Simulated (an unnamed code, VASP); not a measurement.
# Cross-check of AlH3O3 (Bayerite) between VASP and the unnamed code, part 2 of 2

One calculation is typed for both programs; each brings its own data sets and cutoff. How far apart do they land?

VASP 6.6.1 and the unnamed code.

So far. Step 2 (unnamed code: single point, LDA): The run ends at a pressure of 24.71 GPa, with forces up to 22 eV/Å.

### 3. VASP: single point, LDA

Level of this step: LDA; plane waves and PAW (Al, O, H) (VASP).

The same cell, functional (in two slightly different forms), mesh and smearing now go to VASP, with its own data sets and cutoff.

Lines of VASP's logs that name or quote its potential files are left out.

File INCAR:

```
SYSTEM = AlH3O3
PREC = Accurate
ENCUT = 520
EDIFF = 1E-07
NELM = 100
ISMEAR = 0
SIGMA = 0.01
LREAL = Auto
ALGO = Fast
GGA = CA
LORBIT = 11
LWAVE = .FALSE.
LCHARG = .FALSE.
NCORE = 8
```

File POSCAR:

```
AlH3O3
1.0
    4.7130000000      0.0000000000      0.0000000000
    0.0000000000      8.6710000000      0.0000000000
   -0.0238540247      0.0000000000      5.0619437952
Al O H
4 12 12
Direct
    0.9850000000      0.6670000000      0.0270000000
    0.0150000000      0.1670000000      0.4730000000
    0.0150000000      0.3330000000      0.9730000000
    0.9850000000      0.8330000000      0.5270000000
    0.2290000000      0.8080000000      0.8440000000
    0.7710000000      0.3080000000      0.6560000000
    0.7710000000      0.1920000000      0.1560000000
    0.2290000000      0.6920000000      0.3440000000
    0.7770000000      0.6760000000      0.7040000000
    0.2230000000      0.1760000000      0.7960000000
    0.2230000000      0.3240000000      0.2960000000
    0.7770000000      0.8240000000      0.2040000000
    0.2150000000      0.4890000000      0.8650000000
    0.7850000000      0.9890000000      0.6350000000
    0.7850000000      0.5110000000      0.1350000000
    0.2150000000      0.0110000000      0.3650000000
    0.3900000000      0.8100000000      0.8200000000
    0.6100000000      0.3100000000      0.6800000000
    0.6100000000      0.1900000000      0.1800000000
    0.3900000000      0.6900000000      0.3200000000
    0.7300000000      0.9000000000      0.2900000000
    0.2700000000      0.4000000000      0.2100000000
    0.2700000000      0.1000000000      0.7100000000
    0.7300000000      0.6000000000      0.7900000000
    0.7700000000      0.0200000000      0.8200000000
    0.2300000000      0.5200000000      0.6800000000
    0.2300000000      0.9800000000      0.1800000000
    0.7700000000      0.4800000000      0.3200000000
```

File KPOINTS:

```
Automatic mesh
0
Gamma
4 3 4
0 0 0
```

Potentials, in the order of the species: Al, O and H (PBE family, release 64).

Started as:

```console
mpirun -np 8 vasp_std
```

Numbers of over 12 decimals in the logs are rounded to 6 here.

The log of the run:

```text
[banner, memory and clock lines left out]
running    8 mpi-ranks, on    1 nodes
 distrk:  each k-point on    8 cores,    1 groups
 distr:  one band on    8 cores,    1 groups

 POSCAR found type information on POSCAR AlO H
 POSCAR found :  3 types and      28 ions
|                                                                             |
|           W    W    AA    RRRRR   N    N  II  N    N   GGGG   !!!           |
|           W    W   A  A   R    R  NN   N  II  NN   N  G    G  !!!           |
|           W    W  A    A  R    R  N N  N  II  N N  N  G       !!!           |
|           W WW W  AAAAAA  RRRRR   N  N N  II  N  N N  G  GGG   !            |
|           WW  WW  A    A  R   R   N   NN  II  N   NN  G    G                |
|           W    W  A    A  R    R  N    N  II  N    N   GGGG   !!!           |
|                                                                             |
|     For optimal performance we recommend to set                             |
|       NCORE = 2 up to number-of-cores-per-socket                            |
|     NCORE specifies how many cores store one orbital (NPAR=cpu/NCORE).      |
|     This setting can greatly improve the performance of VASP for DFT.       |
|     The default, NCORE=1 might be grossly inefficient on modern             |
|     multi-core architectures or massively parallel machines. Do your        |
|     Unfortunately you need to use the default for GW and RPA                |
|     calculations (for HF NCORE is supported but not extensively tested      |
|     yet).                                                                   |
|                                                                             |

|                                                                             |
|               ----> ADVICE to this user running VASP <----                  |
|                                                                             |
|     You enforced a specific xc type in the INCAR file but a different       |
|     [... a line on the potential file left out ...]
|     I HOPE YOU KNOW WHAT YOU ARE DOING!                                     |
|                                                                             |

 LDA part: xc-table for (Slater(with rela. corr.)+CA(PZ))
 , standard interpolation
 POSCAR, INCAR and KPOINTS ok, starting setup
 FFT: planning ... GRIDC
 FFT: planning ... GRID_SOFT
 FFT: planning ... GRID
 WAVECAR not read
 entering main loop
       N       E                     dE             d eps       ncg     rms          rms(c)
DAV:   1     0.537480912127E+03    0.53748E+03   -0.51491E+04  2520   0.143E+03
DAV:   2    -0.143887443741E+03   -0.68137E+03   -0.66304E+03  3097   0.326E+02
DAV:   3    -0.181945181952E+03   -0.38058E+02   -0.37900E+02  3072   0.828E+01
DAV:   4    -0.182365891241E+03   -0.42071E+00   -0.41998E+00  3048   0.952E+00
DAV:   5    -0.182372331420E+03   -0.64402E-02   -0.64377E-02  3016   0.115E+00    0.281E+01
RMM:   6    -0.160308536558E+03    0.22064E+02   -0.72401E+01  2634   0.313E+01    0.871E+00
RMM:   7    -0.160063274980E+03    0.24526E+00   -0.80882E+00  3050   0.973E+00    0.579E+00
RMM:   8    -0.159773512169E+03    0.28976E+00   -0.11677E+00  3057   0.533E+00    0.100E+00
RMM:   9    -0.159757031408E+03    0.16481E-01   -0.15652E-01  3114   0.147E+00    0.448E-01
RMM:  10    -0.159761587105E+03   -0.45557E-02   -0.98555E-02  3096   0.111E+00    0.372E-01
RMM:  11    -0.159759189226E+03    0.23979E-02   -0.15698E-02  3059   0.486E-01    0.367E-02
RMM:  12    -0.159759591520E+03   -0.40229E-03   -0.34487E-03  3104   0.258E-01    0.688E-02
RMM:  13    -0.159759610519E+03   -0.19000E-04   -0.57336E-04  3260   0.811E-02    0.617E-02
RMM:  14    -0.159759600101E+03    0.10419E-04   -0.60595E-05  3141   0.277E-02    0.597E-02
RMM:  15    -0.159759572156E+03    0.27945E-04   -0.64769E-04  3123   0.117E-01    0.308E-02
RMM:  16    -0.159759530075E+03    0.42081E-04   -0.18596E-04  3066   0.628E-02    0.831E-03
RMM:  17    -0.159759530543E+03   -0.46800E-06   -0.16347E-05  3117   0.182E-02    0.398E-03
RMM:  18    -0.159759532743E+03   -0.22006E-05   -0.17920E-05  3048   0.189E-02    0.409E-03
RMM:  19    -0.159759531277E+03    0.14658E-05   -0.18059E-06  3008   0.579E-03    0.214E-03
RMM:  20    -0.159759530921E+03    0.35622E-06   -0.79569E-07  2829   0.430E-03    0.939E-04
RMM:  21    -0.159759531227E+03   -0.30630E-06   -0.31170E-07  2296   0.247E-03    0.145E-03
RMM:  22    -0.159759530967E+03    0.26030E-06   -0.17322E-07  2051   0.190E-03    0.285E-04
RMM:  23    -0.159759530967E+03    0.12278E-09   -0.16721E-08  1989   0.595E-04
   1 F= -.15975953E+03 E0= -.15975953E+03  d E =-.973539E-49
```

Parts of OUTCAR (step 3):

```text
ion  position               nearest neighbor table
   1  0.985  0.667  0.027-  15 1.74  24 1.79   9 1.90  12 1.90   5 1.92   8 1.98  13 2.06   4 2.91
                             4 2.91   3 2.91
   2  0.015  0.167  0.473-  16 1.74  23 1.79  10 1.90  11 1.90   6 1.92   7 1.98  14 2.06   3 2.91
                             3 2.91   4 2.91
   3  0.015  0.333  0.973-  13 1.74  22 1.79  11 1.90  10 1.90   7 1.92   6 1.98  15 2.06   2 2.91
                             2 2.91   1 2.91
   4  0.985  0.833  0.527-  14 1.74  21 1.79  12 1.90   9 1.90   8 1.92   5 1.98  16 2.06   1 2.91
                             1 2.91   2 2.91
   5  0.229  0.808  0.844-  17 0.77   1 1.92   4 1.98
   6  0.771  0.308  0.656-  18 0.77   2 1.92   3 1.98
   7  0.771  0.192  0.156-  19 0.77   3 1.92   2 1.98
   8  0.229  0.692  0.344-  20 0.77   4 1.92   1 1.98
   9  0.777  0.676  0.704-  24 0.82   1 1.90   4 1.90
  10  0.223  0.176  0.796-  23 0.82   2 1.90   3 1.90
  11  0.223  0.324  0.296-  22 0.82   3 1.90   2 1.90
  12  0.777  0.824  0.204-  21 0.82   4 1.90   1 1.90
  13  0.215  0.489  0.865-  26 0.98   3 1.74   1 2.06
  14  0.785  0.989  0.635-  25 0.98   4 1.74   2 2.06
  15  0.785  0.511  0.135-  28 0.98   1 1.74   3 2.06
  16  0.215  0.011  0.365-  27 0.98   2 1.74   4 2.06
  17  0.390  0.810  0.820-   5 0.77
  18  0.610  0.310  0.680-   6 0.77
  19  0.610  0.190  0.180-   7 0.77
  20  0.390  0.690  0.320-   8 0.77
  21  0.730  0.900  0.290-  12 0.82   4 1.79
  22  0.270  0.400  0.210-  11 0.82   3 1.79
  23  0.270  0.100  0.710-  10 0.82   2 1.79
  24  0.730  0.600  0.790-   9 0.82   1 1.79
  25  0.770  0.020  0.820-  14 0.98
  26  0.230  0.520  0.680-  13 0.98
  27  0.230  0.980  0.180-  16 0.98
  28  0.770  0.480  0.320-  15 0.98

  LATTYP: Found a simple monoclinic cell.
 ALAT       =     4.7130000000
 B/A-ratio  =     1.8398047952
 C/A-ratio  =     1.0740504986
 COS(beta)  =    -0.0047123715

 Subroutine GETGRP returns: Found  4 space group operations
 (whereof  2 operations were pure point group operations)

The static configuration has the point symmetry S_2 .
 The point group associated with its full space group is C_2h.

 Found     20 irreducible k-points:

   k-points           NKPTS =     20   k-points in BZ     NKDIM =     20   number of bands    NBANDS=     63

   dimension x,y,z NGX =    36 NGY =   64 NGZ =   40
   dimension x,y,z NGXF=    72 NGYF=  128 NGZF=   80

   ENCUT  =  520.0 eV  38.22 Ry    6.18 a.u.   8.76 16.12  9.41*2*pi/ulx,y,z

   NELECT =      96.0000    total number of electrons

 k-points in reciprocal lattice and weights: Automatic mesh
   0.00000000  0.00000000  0.00000000       0.021
   0.25000000  0.00000000  0.00000000       0.042
   0.50000000  0.00000000  0.00000000       0.021
   0.00000000  0.33333333  0.00000000       0.042
   0.25000000  0.33333333  0.00000000       0.083
   0.50000000  0.33333333  0.00000000       0.042
   0.00000000  0.00000000  0.25000000       0.042
   0.25000000  0.00000000  0.25000000       0.042
   0.50000000  0.00000000  0.25000000       0.042
[...]
0.25000000  0.33333333  0.50000000       0.083
   0.50000000  0.33333333  0.50000000       0.042

 average (electrostatic) potential at core
       1 -75.9848       2 -75.9848       3 -75.9848       4 -75.9848       5 -72.1311
       6 -72.1311       7 -72.1311       8 -72.1311       9 -72.3568      10 -72.3568
      11 -72.3568      12 -72.3568      13 -72.2134      14 -72.2134      15 -72.2134
      16 -72.2134      17 -41.1366      18 -41.1366      19 -41.1366      20 -41.1366
      21 -40.1433      22 -40.1433      23 -40.1433      24 -40.1433      25 -35.6622
      26 -35.6622      27 -35.6622      28 -35.6622

 E-fermi :   1.0727

 k-point     1 :       0.0000    0.0000    0.0000
  band No.  band energies     occupation
    ...
     44       0.5557      2.00000
     45       0.6268      2.00000
     46       0.8174      2.00000
     47       0.8906      2.00000
     48       0.9708      2.00000
     49       6.3864      0.00000
     50       8.4257      0.00000
     51       9.4955      0.00000
     52       9.8135      0.00000
     53      10.5828      0.00000
    ...

 k-point     2 :       0.2500    0.0000    0.0000
  band No.  band energies     occupation
    ...
     44       0.4450      2.00000
     45       0.6580      2.00000
     46       0.7411      2.00000
     47       0.9008      2.00000
     48       0.9045      2.00000
     49       7.0431      0.00000
     50       8.6699      0.00000
     51       9.1901      0.00000
     52      10.0170      0.00000
     53      10.1433      0.00000
    ...

 k-point     3 :       0.5000    0.0000    0.0000
  band No.  band energies     occupation
    ...
     44       0.5828      2.00000
     45       0.7228      2.00000
     46       0.8021      2.00000
     47       0.8081      2.00000
     48       0.8099      2.00000
     49       8.0761      0.00000
     50       8.4972      0.00000
     51       9.1472      0.00000
     52       9.7378      0.00000
     53      10.4212      0.00000
    ...

  Total       74.2831823     26.6888694      7.1005595      0.0000000      0.0000000    -13.1997358
  in kB      575.3301560    206.7077760     54.9944935      0.0000000      0.0000000   -102.2331816
  external PRESSURE =     279.0108085 kB  Pullay stress =       0.0000000 kB

  energy-cutoff  :      520.00
  volume of cell :      206.86
      direct lattice vectors                 reciprocal lattice vectors
     4.713000000  0.000000000  0.000000000     0.212179079  0.000000000  0.000999878
     0.000000000  8.671000000  0.000000000     0.000000000  0.115326952  0.000000000
    -0.023854025  0.000000000  5.061943795     0.000000000  0.000000000  0.197552569

 POSITION                                       TOTAL-FORCE (eV/Angst)
 -----------------------------------------------------------------------------------
      4.64166      5.78356      0.13667         3.137814      2.529824      0.803002
      0.05941      1.44806      2.39430        -3.137814      2.529824     -0.803002
      0.04749      2.88744      4.92527        -3.137814     -2.529824     -0.803002
      4.62973      7.22294      2.66764         3.137814     -2.529824      0.803002
      1.05914      7.00617      4.27228       -23.958368      0.050769      3.072529
      3.61807      2.67067      3.32064        23.958368      0.050769     -3.072529
      3.63000      1.66483      0.78966        23.958368     -0.050769     -3.072529
      1.07107      6.00033      1.74131       -23.958368     -0.050769      3.072529
      3.64521      5.86160      3.56361         4.309330     11.600605     -6.247385
      1.03201      1.52610      4.02931        -4.309330     11.600605      6.247385
      1.04394      2.80940      1.49834        -4.309330    -11.600605      6.247385
      3.65713      7.14490      1.03264         4.309330    -11.600605     -6.247385
      0.99266      4.24012      4.37858         0.215886      1.455551      0.201085
      3.68456      8.57562      3.21433        -0.215886      1.455551     -0.201085
      3.69648      4.43088      0.68336        -0.215886     -1.455551     -0.201085
      1.00459      0.09538      1.84761         0.215886     -1.455551      0.201085
      1.81851      7.02351      4.15079        22.805644      0.136165     -3.421335
      2.85871      2.68801      3.44212       -22.805644      0.136165      3.421335
      2.87064      1.64749      0.91115       -22.805644     -0.136165      3.421335
      1.83044      5.98299      1.61982        22.805644     -0.136165     -3.421335
      3.43357      7.80390      1.46796        -5.461432     11.847386      5.442708
      1.26750      3.46840      1.06301         5.461432     11.847386     -5.442708
      1.25557      0.86710      3.59398         5.461432    -11.847386     -5.442708
      3.42165      5.20260      3.99894        -5.461432    -11.847386      5.442708
      3.60945      0.17342      4.15079        -0.200024     -0.035366      0.463577
      1.06777      4.50892      3.44212         0.200024     -0.035366     -0.463577
      1.07970      8.49758      0.91115         0.200024      0.035366     -0.463577
      3.62138      4.16208      1.61982        -0.200024      0.035366      0.463577
 -----------------------------------------------------------------------------------
    total drift:                                0.000000      0.000000      0.000000

  FREE ENERGIE OF THE ION-ELECTRON SYSTEM (eV)
  ---------------------------------------------------
  free  energy   TOTEN  =      -159.7595309669 eV

  energy  without entropy=     -159.7595309669  energy(sigma->0) =     -159.75953097

 total charge
# of ion       s       p       d       tot
------------------------------------------
    1        0.303   0.399   0.000   0.702
    2        0.303   0.399   0.000   0.702
    3        0.303   0.399   0.000   0.702
    4        0.303   0.399   0.000   0.702
    5        1.561   3.799   0.000   5.361
    6        1.561   3.799   0.000   5.361
    7        1.561   3.799   0.000   5.361
    8        1.561   3.799   0.000   5.361
    9        1.554   3.765   0.000   5.319
   10        1.554   3.765   0.000   5.319
   11        1.554   3.765   0.000   5.319
   12        1.554   3.765   0.000   5.319
   13        1.539   3.658   0.000   5.197
   14        1.539   3.658   0.000   5.197
   15        1.539   3.658   0.000   5.197
   16        1.539   3.658   0.000   5.197
   17        0.887   0.425   0.000   1.312
   18        0.887   0.425   0.000   1.312
   19        0.887   0.425   0.000   1.312
   20        0.887   0.425   0.000   1.312
   21        0.803   0.333   0.000   1.136
   22        0.803   0.333   0.000   1.136
   23        0.803   0.333   0.000   1.136
   24        0.803   0.333   0.000   1.136
   25        0.583   0.123   0.000   0.706
   26        0.583   0.123   0.000   0.706
   27        0.583   0.123   0.000   0.706
   28        0.583   0.123   0.000   0.706
--------------------------------------------------
tot         28.918  50.012   0.000  78.930

[... 3 further parts left out ...]
```

The run ends at a pressure of 27.90 GPa, with forces up to 24 eV/Å.

### 4. Differences

Known differences besides the PAW data sets themselves: the two LDA forms differ slightly; the cutoff is 420 eV in the unnamed code and 520 eV in VASP (PREC = Accurate, projectors in real space); the unnamed code makes its cores anew for this functional, VASP keeps those of its PBE data sets. Total energies have different zeros and are not compared.

Both answers:

| quantity | unnamed code | VASP | difference |
| --- | --- | --- | --- |
| pressure (GPa) | 24.71 | 27.90 | -3.20 |
| gap on the k mesh (eV) | 5.420 | 5.416 | +0.005 |

Forces on 10 of the 28 atoms, picked by the larger force of the two programs (eV/Å; atoms numbered as in POSCAR):

| atom | unnamed code x, y, z | VASP x, y, z |
| --- | --- | --- |
| O5 | -21.798, 0.116, 2.720 | -23.958, 0.051, 3.073 |
| O6 | 21.798, 0.116, -2.720 | 23.958, 0.051, -3.073 |
| O7 | 21.798, -0.116, -2.720 | 23.958, -0.051, -3.073 |
| O8 | -21.798, -0.116, 2.720 | -23.958, -0.051, 3.073 |
| H17 | 20.575, 0.063, -3.079 | 22.806, 0.136, -3.421 |
| H18 | -20.575, 0.063, 3.079 | -22.806, 0.136, 3.421 |
| H19 | -20.575, -0.063, 3.079 | -22.806, -0.136, 3.421 |
| H20 | 20.575, -0.063, -3.079 | 22.806, -0.136, -3.421 |
| H23 | 5.101, -10.890, -4.840 | 5.461, -11.847, -5.443 |
| H24 | -5.101, -10.890, 4.840 | -5.461, -11.847, 5.443 |

The forces differ by 779 meV/Å r.m.s., which is 9.1 % of the r.m.s. force of 8.53 eV/Å (both taken over all components). The unnamed code's pressure holds a Pulay correction of 1.17 GPa; VASP's holds none.

### 5. What moves the difference

The difference is large enough to ask for its cause, so further runs change the set-up of one program at a time, as the table lists.

| run | r.m.s. force difference (% of the r.m.s. force) |
| --- | --- |
| as above | 9.1 |
| cores kept as stored, as VASP does, whose cores stay as stored | 9.0 |
| unnamed code's larger PAW set (cutoff 1050 eV) | 7.8 |
| norm-conserving potentials (cutoff 1143 eV) | 12 |

Wall times of the further runs, in the table's order: the unnamed code 3.2 s, the unnamed code 21 s and the unnamed code 15 s, on 8 threads of Arm Neoverse V2, shared host.

### 6. What came out

```yaml
r_m_s_force_difference_single_point_lda: 9.1 % of the r.m.s. force
difference_in_pressure_single_point_lda: -3.2 GPa
```

In words: The difference in pressure is -3.2 GPa (single point, LDA), beyond the 1 GPa picked in this series as the mark of a large difference. Also far apart in the single point, LDA pair: the difference in pressure, -3.2 GPa. For single point, LDA: no further run halves the r.m.s. force difference; only the unnamed code's side was varied. Differences of this kind measure data sets and numerical settings, not the functional's error against experiment.

[Lines on the potential files, build, host, timing and source positions are cut from VASP's logs without a mark.]

[Logs are printed without paths, hosts, clocks, repeated set-up lines and the standing remarks that a program may print on its own settings, such as how far it seeks lower states.]

[Hosts, paths, dates, database ids (printed as entryN), source tags and the programs' standing remarks are cut or masked in the printed files.]
